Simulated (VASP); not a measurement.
# Ti3AlC2: the relaxed cell at several levels

How close do the usual functionals, with and without dispersion, come to the cell of Ti3AlC2? The levels: LDA, PBEsol, r2SCAN, r2SCAN + rVV10, optB86b-vdW, BLYP + D3(BJ) and rev-vdW-DF2. The start is a computed cell from the Materials Project.

Method: LDA; plane waves and PAW (Ti_sv, Al, C), in the first sound run; inputs show where later runs differ, in VASP 6.6.1.

**Measured values to reproduce.**

For Ti3AlC2, MAX phase (312) (molten salt shielded synthesis at 1300 C, traces of TiC), “Li-ion storage properties of two-dimensional titanium-carbide synthesized via fast one-pot method in air atmosphere” (2021, pmc:8385058) gives, by powder XRD, Rietveld refinement: lattice constant c (c, hexagonal cell) 1.856 nm [traces of TiC in the sample].

## 1. The structure

Before any relaxation, the start is as follows. Symmetry: P6_3/mmc, No. 194, hexagonal system. Conventional cell: a = 3.072 Å, b = 3.072 Å, c = 18.624 Å, α = 90.00°, β = 90.00°, γ = 120.00°. Ti has 3 C at 2.08 Å and 3 Al at 2.89 Å nearest. Ti has 6 C at 2.20 Å nearest. Nearest to Al lie 6 Ti at 2.89 Å and 6 Al at 3.07 Å. C has 6 Ti at 2.08 to 2.20 Å nearest. Farther neighbours are not listed.

Coordinates:

```cif
data_structure
_symmetry_space_group_name_H-M 'P 1'
_symmetry_Int_Tables_number 1
_cell_length_a 3.0716
_cell_length_b 3.0716
_cell_length_c 18.6240
_cell_angle_alpha 90.000
_cell_angle_beta 90.000
_cell_angle_gamma 120.000
_cell_volume 152.17
loop_
_atom_site_label
_atom_site_type_symbol
_atom_site_fract_x
_atom_site_fract_y
_atom_site_fract_z
_atom_site_occupancy
Ti1 Ti 0.66667 0.33333 0.37260 1
Ti2 Ti 0.33333 0.66667 0.87260 1
Ti3 Ti 0.33333 0.66667 0.62740 1
Ti4 Ti 0.66667 0.33333 0.12740 1
Ti5 Ti 0.00000 0.00000 0.50000 1
Ti6 Ti 0.00000 0.00000 0.00000 1
Al7 Al 0.00000 0.00000 0.75000 1
Al8 Al 0.00000 0.00000 0.25000 1
C9 C 0.33333 0.66667 0.43054 1
C10 C 0.66667 0.33333 0.93054 1
C11 C 0.33333 0.66667 0.06946 1
C12 C 0.66667 0.33333 0.56946 1
```

## 2. Relaxation with LDA

The start need not lie at this functional's minimum. ISIF = 3 frees volume, shape and positions, and EDIFFG sets the threshold on forces and stress at which the search stops. LDA, the lowest rung, knows the local density alone.

INCAR

```
SYSTEM = Ti3AlC2
PREC = Accurate
ENCUT = 560
EDIFF = 1E-06
NELM = 100
ISMEAR = -1
SIGMA = 0.05
LREAL = .FALSE.
ALGO = Normal
GGA = CA
NBANDS = 59
LASPH = .TRUE.
LORBIT = 11
LWAVE = .FALSE.
LCHARG = .FALSE.
KPAR = 8
IBRION = 2
NSW = 60
ISIF = 3
EDIFFG = -0.01
```

POSCAR

```
Ti3AlC2
1.0
    3.0715882124      0.0000000000      0.0000000000
   -1.5357941062      2.6600734219      0.0000000000
    0.0000000000      0.0000000000     18.6239832300
Ti Al C
6 2 4
Direct
    0.6666666700      0.3333333300      0.3726033900
    0.3333333300      0.6666666700      0.8726033900
    0.3333333300      0.6666666700      0.6273966100
    0.6666666700      0.3333333300      0.1273966100
    0.0000000000      0.0000000000      0.5000000000
    0.0000000000      0.0000000000      0.0000000000
    0.0000000000      0.0000000000      0.7500000000
    0.0000000000      0.0000000000      0.2500000000
    0.3333333300      0.6666666700      0.4305387800
    0.6666666700      0.3333333300      0.9305387800
    0.3333333300      0.6666666700      0.0694612200
    0.6666666700      0.3333333300      0.5694612200
```

KPOINTS

```
Automatic mesh
0
Gamma
8 8 2
0 0 0
```

The projector-augmented-wave data sets are Ti_sv, Al and C (PBE family, release 64).

Started as:

```bash
$ mpirun -np 8 vasp_std
```

What it wrote:

```text
[banner, memory and clock lines left out]
running    8 mpi-ranks, on    1 nodes
 distrk:  each k-point on    1 cores,    8 groups
 distr:  one band on    1 cores,    1 groups

 POSCAR found type information on POSCAR TiAlC
 POSCAR found :  3 types and      12 ions
|                                                                             |
|           W    W    AA    RRRRR   N    N  II  N    N   GGGG   !!!           |
|           W    W   A  A   R    R  NN   N  II  NN   N  G    G  !!!           |
|           W    W  A    A  R    R  N N  N  II  N N  N  G       !!!           |
|           W WW W  AAAAAA  RRRRR   N  N N  II  N  N N  G  GGG   !            |
|           WW  WW  A    A  R   R   N   NN  II  N   NN  G    G                |
|           W    W  A    A  R    R  N    N  II  N    N   GGGG   !!!           |
|                                                                             |
|     For optimal performance we recommend to set                             |
|       NCORE = 2 up to number-of-cores-per-socket                            |
|     NCORE specifies how many cores store one orbital (NPAR=cpu/NCORE).      |
|     This setting can greatly improve the performance of VASP for DFT.       |
|     The default, NCORE=1 might be grossly inefficient on modern             |
|     multi-core architectures or massively parallel machines. Do your        |
|     Unfortunately you need to use the default for GW and RPA                |
|     calculations (for HF NCORE is supported but not extensively tested      |
|     yet).                                                                   |
|                                                                             |

|                                                                             |
|               ----> ADVICE to this user running VASP <----                  |
|                                                                             |
|     You enforced a specific xc type in the INCAR file but a different       |
|     [... a line on the potential file left out ...]
|     I HOPE YOU KNOW WHAT YOU ARE DOING!                                     |
|                                                                             |

 LDA part: xc-table for (Slater(with rela. corr.)+CA(PZ))
 , standard interpolation
 POSCAR, INCAR and KPOINTS ok, starting setup
 FFT: planning ... GRIDC
 FFT: planning ... GRID_SOFT
 FFT: planning ... GRID
 WAVECAR not read
 entering main loop
       N       E                     dE             d eps       ncg     rms          rms(c)
DAV:   1     0.132174687840E+04    0.13217E+04   -0.46601E+04  2360   0.196E+03
DAV:   2     0.852058253674E+02   -0.12365E+04   -0.12002E+04  2360   0.601E+02
DAV:   3    -0.115093055581E+03   -0.20030E+03   -0.19299E+03  3491   0.203E+02
DAV:   4    -0.136702927969E+03   -0.21610E+02   -0.21482E+02  3392   0.632E+01
DAV:   5    -0.138137021609E+03   -0.14341E+01   -0.14330E+01  3704   0.145E+01    0.413E+01
DAV:   6    -0.111450273766E+03    0.26687E+02   -0.22831E+02  3230   0.772E+01    0.126E+01
DAV:   7    -0.111237642818E+03    0.21263E+00   -0.40622E+01  3384   0.332E+01    0.972E+00
DAV:   8    -0.110582717436E+03    0.65493E+00   -0.10712E+01  3242   0.168E+01    0.601E+00
DAV:   9    -0.110417400540E+03    0.16532E+00   -0.15129E+00  3373   0.650E+00    0.200E+00
DAV:  10    -0.110395503586E+03    0.21897E-01   -0.36803E-01  3754   0.374E+00    0.935E-01
DAV:  11    -0.110405639557E+03   -0.10136E-01   -0.67122E-02  3493   0.172E+00    0.548E-01
DAV:  12    -0.110402898783E+03    0.27408E-02   -0.25428E-02  3258   0.144E+00    0.101E-01
DAV:  13    -0.110402930046E+03   -0.31264E-04   -0.19665E-03  3576   0.277E-01    0.400E-02
DAV:  14    -0.110402935841E+03   -0.57943E-05   -0.30629E-04  3232   0.107E-01    0.249E-02
DAV:  15    -0.110402929646E+03    0.61947E-05   -0.95615E-05  3368   0.476E-02    0.110E-02
DAV:  16    -0.110402927472E+03    0.21736E-05   -0.20144E-05  3048   0.269E-02    0.289E-03
DAV:  17    -0.110402927426E+03    0.46291E-07   -0.14868E-06  1736   0.113E-02
   1 F= -.11040293E+03 E0= -.11038746E+03  d E =-.110403E+03
 curvature:   0.00 expect dE= 0.000E+00 dE for cont linesearch  0.000E+00
 trial: gam= 0.00000 g(F)=  0.358E-01 g(S)=  0.685E+00 ort = 0.000E+00 (trialstep = 0.100E+01)
 search vector abs. value=  0.721E+00
 bond charge predicted
       N       E                     dE             d eps       ncg     rms          rms(c)
DAV:   1    -0.117193772007E+03   -0.67908E+01   -0.20226E+02  2995   0.122E+02    0.249E+01
DAV:   2    -0.111035095171E+03    0.61587E+01   -0.45397E+01  3020   0.463E+01    0.805E+00
DAV:   3    -0.110051257421E+03    0.98384E+00   -0.53017E+00  3177   0.122E+01    0.237E+00
DAV:   4    -0.110129679650E+03   -0.78422E-01   -0.18334E+00  3565   0.945E+00    0.188E+00
DAV:   5    -0.110140872046E+03   -0.11192E-01   -0.49845E-01  3598   0.548E+00    0.114E+00
DAV:   6    -0.110188827765E+03   -0.47956E-01   -0.77488E-02  3305   0.185E+00    0.790E-01
DAV:   7    -0.110239837318E+03   -0.51010E-01   -0.64808E-02  3612   0.129E+00    0.310E-01
DAV:   8    -0.110256376655E+03   -0.16539E-01   -0.35129E-02  3743   0.683E-01    0.165E-01
DAV:   9    -0.110258164874E+03   -0.17882E-02   -0.40512E-03  3580   0.279E-01    0.116E-01
DAV:  10    -0.110259238405E+03   -0.10735E-02   -0.21690E-03  3626   0.213E-01    0.240E-02
DAV:  11    -0.110259320557E+03   -0.82152E-04   -0.45093E-04  3463   0.736E-02    0.210E-02
DAV:  12    -0.110259329088E+03   -0.85313E-05   -0.59829E-05  2959   0.367E-02    0.887E-03
DAV:  13    -0.110259329401E+03   -0.31279E-06   -0.74794E-06  2676   0.136E-02
   2 F= -.11025933E+03 E0= -.11024477E+03  d E =0.143598E+00
[... from here on, the cycles between the ionic steps are left out ...]
   3 F= -.11056212E+03 E0= -.11054708E+03  d E =-.159194E+00
   4 F= -.11056214E+03 E0= -.11054711E+03  d E =-.159217E+00
   5 F= -.11056480E+03 E0= -.11055000E+03  d E =-.265835E-02
   6 F= -.11056480E+03 E0= -.11055000E+03  d E =-.265954E-02
   7 F= -.11056480E+03 E0= -.11054999E+03  d E =-.265896E-02
   8 F= -.11056490E+03 E0= -.11055012E+03  d E =-.992226E-04
   9 F= -.11056491E+03 E0= -.11055015E+03  d E =-.108451E-03
 curvature:  -0.69 expect dE=-0.133E-03 dE for cont linesearch -0.330E-06
 trial: gam= 1.14636 g(F)=  0.213E-04 g(S)=  0.171E-03 ort =-0.916E-05 (trialstep = 0.430E+00)
 search vector abs. value=  0.402E-03
 bond charge predicted
       N       E                     dE             d eps       ncg     rms          rms(c)
DAV:   1    -0.110565019121E+03   -0.10744E-03   -0.11576E-02  2774   0.112E+00    0.987E-02
DAV:   2    -0.110565004831E+03    0.14290E-04   -0.22550E-03  3080   0.338E-01    0.522E-02
DAV:   3    -0.110564982320E+03    0.22510E-04   -0.30572E-04  3384   0.188E-01    0.278E-02
DAV:   4    -0.110564975124E+03    0.71960E-05   -0.15382E-04  3470   0.142E-01    0.168E-02
DAV:   5    -0.110564970271E+03    0.48536E-05   -0.52311E-05  3267   0.773E-02    0.703E-03
DAV:   6    -0.110564971686E+03   -0.14154E-05   -0.10358E-05  3116   0.200E-02    0.673E-03
DAV:   7    -0.110564972076E+03   -0.39005E-06   -0.51820E-07  1508   0.588E-03
  10 F= -.11056497E+03 E0= -.11055023E+03  d E =-.599777E-04
 trial-energy change:   -0.000060  1 .order   -0.000064   -0.000078   -0.000050
 step:   1.2086(harm=  1.2086)  dis= 0.00170  next Energy=  -110.565022 (dE=-0.110E-03)
 reached required accuracy - stopping structural energy minimisation
```

Run time: 7.6 min. Hardware: 8 MPI ranks of AMD EPYC 7R43, shared host; peak memory 2.7 GiB; 60 min of CPU time.

Lines that name or quote the potential files are left out of all logs, and their timing lines are given in words.

Parts of OUTCAR (step 2):

```text
ion  position               nearest neighbor table
   1  0.667  0.333  0.373-   9 2.08   9 2.08   9 2.08   8 2.89   8 2.89   8 2.89
   2  0.333  0.667  0.873-  10 2.08  10 2.08  10 2.08   7 2.89   7 2.89   7 2.89
   3  0.333  0.667  0.627-  12 2.08  12 2.08  12 2.08   7 2.89   7 2.89   7 2.89
   4  0.667  0.333  0.127-  11 2.08  11 2.08  11 2.08   8 2.89   8 2.89   8 2.89
   5  0.000  0.000  0.500-   9 2.20  12 2.20   9 2.20  12 2.20  12 2.20   9 2.20
   6  0.000  0.000  0.000-  10 2.20  11 2.20  11 2.20  10 2.20  10 2.20  11 2.20
   7  0.000  0.000  0.750-   2 2.89   3 2.89   2 2.89   3 2.89   2 2.89   3 2.89
   8  0.000  0.000  0.250-   1 2.89   4 2.89   1 2.89   4 2.89   1 2.89   4 2.89
   9  0.333  0.667  0.431-   1 2.08   1 2.08   1 2.08   5 2.20   5 2.20   5 2.20
  10  0.667  0.333  0.931-   2 2.08   2 2.08   2 2.08   6 2.20   6 2.20   6 2.20
  11  0.333  0.667  0.069-   4 2.08   4 2.08   4 2.08   6 2.20   6 2.20   6 2.20
  12  0.667  0.333  0.569-   3 2.08   3 2.08   3 2.08   5 2.20   5 2.20   5 2.20

  LATTYP: Found a hexagonal cell.
 ALAT       =     3.0715882124
 C/A-ratio  =     6.0633072997

 Subroutine GETGRP returns: Found 24 space group operations
 (whereof 12 operations were pure point group operations)

The static configuration has the point symmetry D_3d.
 The point group associated with its full space group is D_6h.

 Found     20 irreducible k-points:

   k-points           NKPTS =     20   k-points in BZ     NKDIM =     20   number of bands    NBANDS=     59

   dimension x,y,z NGX =    24 NGY =   24 NGZ =  144
   dimension x,y,z NGXF=    48 NGYF=   48 NGZF=  288

   ENCUT  =  560.0 eV  41.16 Ry    6.42 a.u.   5.93  5.93 35.94*2*pi/ulx,y,z

   NELECT =      94.0000    total number of electrons

 k-points in reciprocal lattice and weights: Automatic mesh
   0.00000000  0.00000000  0.00000000       0.008
   0.12500000  0.00000000  0.00000000       0.047
   0.25000000  0.00000000  0.00000000       0.047
   0.37500000  0.00000000  0.00000000       0.047
   0.50000000  0.00000000  0.00000000       0.023
   0.12500000  0.12500000  0.00000000       0.047
   0.25000000  0.12500000  0.00000000       0.094
   0.37500000  0.12500000  0.00000000       0.094
   0.25000000  0.25000000  0.00000000       0.047
[...]
0.25000000  0.25000000  0.50000000       0.047
   0.37500000  0.25000000  0.50000000       0.047

 average (electrostatic) potential at core
       1 -71.2037       2 -71.2037       3 -71.2037       4 -71.2037       5 -71.2554
       6 -71.2554       7 -70.3380       8 -70.3380       9 -45.0010      10 -45.0010
      11 -45.0010      12 -45.0010

 E-fermi :   8.5023

 k-point     1 :       0.0000    0.0000    0.0000
  band No.  band energies     occupation
    ...
     40       7.0373      2.00000
     41       7.0373      2.00000
     42       7.0418      2.00000
     43       7.0418      2.00000
     44       7.4757      2.00000
     45       9.1392      0.00001
     46       9.2361      0.00000
     47       9.2361      0.00000
     48       9.2462      0.00000
     49       9.2462      0.00000
    ...

 k-point     2 :       0.1250    0.0000    0.0000
  band No.  band energies     occupation
    ...
     40       6.4417      2.00000
     41       6.9727      2.00000
     42       6.9765      2.00000
     43       7.1780      2.00000
     44       7.5106      2.00000
     45       8.7838      0.00715
     46       8.8093      0.00430
     47       9.1112      0.00001
     48       9.4128      0.00000
     49       9.4502      0.00000
    ...

 k-point     3 :       0.2500    0.0000    0.0000
  band No.  band energies     occupation
    ...
     42       6.8548      2.00000
     43       7.2675      2.00000
     44       7.4527      2.00000
     45       7.8983      1.99999
     46       7.9712      1.99995
     47       8.7164      0.02723
     48       8.9058      0.00063
     49       9.6883      0.00000
     50       9.8359      0.00000
     51      10.0451      0.00000
    ...

  Total       -0.0926581     -0.0926581     -0.1050463      0.0000000     -0.0000000     -0.0000000
  in kB       -1.0170650     -1.0170650     -1.1530441      0.0000000     -0.0000000     -0.0000000
  external PRESSURE =      -1.0623914 kB  Pullay stress =       0.0000000 kB

  energy-cutoff  :      560.00
  volume of cell :      145.96
      direct lattice vectors                 reciprocal lattice vectors
     3.031497759 -0.000000000 -0.000000000     0.329869945  0.190450502  0.000000000
    -1.515748880  2.625354071  0.000000000     0.000000000  0.380901003  0.000000000
    -0.000000000 -0.000000000 18.340040357     0.000000000 -0.000000000  0.054525507

 POSITION                                       TOTAL-FORCE (eV/Angst)
 -----------------------------------------------------------------------------------
      1.51575      0.87512      6.83479         0.000000      0.000000     -0.001425
     -0.00000      1.75024     16.00481        -0.000000     -0.000000     -0.001425
     -0.00000      1.75024     11.50525        -0.000000      0.000000      0.001425
      1.51575      0.87512      2.33523         0.000000     -0.000000      0.001425
     -1.51575      2.62535      9.17002        -0.000000      0.000000      0.000000
     -1.51575      2.62535      0.00000        -0.000000      0.000000      0.000000
     -1.51575      2.62535     13.75503        -0.000000      0.000000      0.000000
     -1.51575      2.62535      4.58501        -0.000000      0.000000      0.000000
     -0.00000      1.75024      7.89826        -0.000000      0.000000     -0.002943
      1.51575      0.87512     17.06828         0.000000     -0.000000     -0.002943
     -0.00000      1.75024      1.27176        -0.000000      0.000000      0.002943
      1.51575      0.87512     10.44178         0.000000     -0.000000      0.002943
 -----------------------------------------------------------------------------------
    total drift:                               -0.000000      0.000000      0.000000

  FREE ENERGIE OF THE ION-ELECTRON SYSTEM (eV)
  ---------------------------------------------------
  free  energy   TOTEN  =      -110.5649720760 eV

  energy  without entropy=     -110.5354892553  energy(sigma->0) =     -110.55023067

 reached required accuracy - stopping structural energy minimisation

 total charge
# of ion       s       p       d       tot
------------------------------------------
    1        2.217   6.231   2.035  10.483
    2        2.217   6.231   2.035  10.483
    3        2.217   6.231   2.035  10.483
    4        2.217   6.231   2.035  10.483
    5        2.207   6.270   2.022  10.498
    6        2.207   6.270   2.022  10.498
    7        0.432   0.369   0.000   0.801
    8        0.432   0.369   0.000   0.801
    9        0.885   1.555   0.000   2.440
   10        0.885   1.555   0.000   2.440
   11        0.885   1.555   0.000   2.440
   12        0.885   1.555   0.000   2.440
--------------------------------------------------
tot         17.685  44.421  12.182  74.288

[... 3 further parts left out ...]
```

CONTCAR:

```
Ti3AlC2
   1.00000000000000
     3.0314977594904766   -0.0000000000000000   -0.0000000000000000
    -1.5157488797452383    2.6253540712312557    0.0000000000000000
    -0.0000000000000000   -0.0000000000000000   18.3400403574276041
  Ti              Al              C
     6     2     4
Direct
     0.6666666699999979    0.3333333300000021    0.3726703918975698
     0.3333333300000021    0.6666666699999979    0.8726703918975699
     0.3333333300000021    0.6666666699999979    0.6273296081024301
     0.6666666699999979    0.3333333300000021    0.1273296081024302
     0.0000000000000000    1.0000000000000000    0.5000000000000000
     0.0000000000000000    1.0000000000000000    0.0000000000000000
     0.0000000000000000    1.0000000000000000    0.7500000000000000
     0.0000000000000000    1.0000000000000000    0.2500000000000000
     0.3333333300000021    0.6666666699999979    0.4306565850529102
     0.6666666699999979    0.3333333300000021    0.9306565850529104
     0.3333333300000021    0.6666666699999979    0.0693434149470898
     0.6666666699999979    0.3333333300000021    0.5693434149470896
```

The PAW data sets were made with PBE, though LDA sets exist; this is a small mismatch. The run keeps the 24 symmetry operations of its start, so it cannot find a distortion of lower symmetry.

Step by step:

```
step  energy less that of the first step (eV)  largest force (eV/Å)  pressure (GPa)  volume (Å³)
   1                                   0.0000                0.4282           -7.93       152.17
   2                                   0.1436                0.9998           12.44       138.76
   3                                  -0.1592                0.1219           -0.27       146.34
   4                                  -0.1592                0.1334           -0.10       146.23
   5                                  -0.1619                0.0215            0.03       145.92
   6                                  -0.1619                0.0196            0.04       145.93
   7                                  -0.1619                0.0216            0.04       145.93
   8                                  -0.1620                0.0126           -0.05       145.99
   9                                  -0.1620                0.0105           -0.13       146.02
  10                                  -0.1620                0.0029           -0.11       145.96
```

```
conventional cell, symmetrised  before   after  change
                         a (Å)   3.072   3.031  -1.3 %
                         b (Å)   3.072   3.031  -1.3 %
                         c (Å)  18.624  18.340  -1.5 %
              volume (Å³/atom)   12.68   12.16  -4.1 %
```

Final coordinates:

```xyz
12
Lattice="3.0315 0.0000 0.0000 -1.5157 2.6254 0.0000 0.0000 0.0000 18.3400" Properties=species:S:1:pos:R:3 pbc="T T T"
Ti    1.5157    0.8751    6.8348
Ti    0.0000    1.7502   16.0048
Ti    0.0000    1.7502   11.5053
Ti    1.5157    0.8751    2.3352
Ti    0.0000    0.0000    9.1700
Ti    0.0000    0.0000    0.0000
Al    0.0000    0.0000   13.7550
Al    0.0000    0.0000    4.5850
C     0.0000    1.7502    7.8983
C     1.5157    0.8751   17.0683
C     0.0000    1.7502    1.2718
C     1.5157    0.8751   10.4418
```

This step gave:

```yaml
electrons: 94
bands: 59
irreducible_k_points: 20
symmetry_operations: 24
free_energy_toten: -110.5650 eV
energy_at_zero_smearing: -110.5502 eV
fermi_energy: 8.502 eV
pressure: -0.1062 GPa
metallic: yes
scf_cycles_over_all_ionic_steps: 87
```

It ends with a largest force of 0.003 eV/Å and a pressure of -0.11 GPa. The conventional cell has a = 3.031 and c = 18.340 Å.

(Continued in part 2 of 4.)

[Lines on the potential files, build, host, timing and source positions are cut from VASP's logs without a mark.]

[Logs are printed without paths, hosts, clocks, repeated set-up lines and the standing remarks that a program may print on its own settings, such as how far it seeks lower states.]

[Hosts, paths, dates, database ids (printed as entryN), source tags and the programs' standing remarks are cut or masked in the printed files.]

[A measured line is paired with the nearest computed mode of its activity, which favours agreement.]

[In band tables of VASP the shares of atoms and orbitals are scaled to a sum of 1 inside the atoms' spheres.]
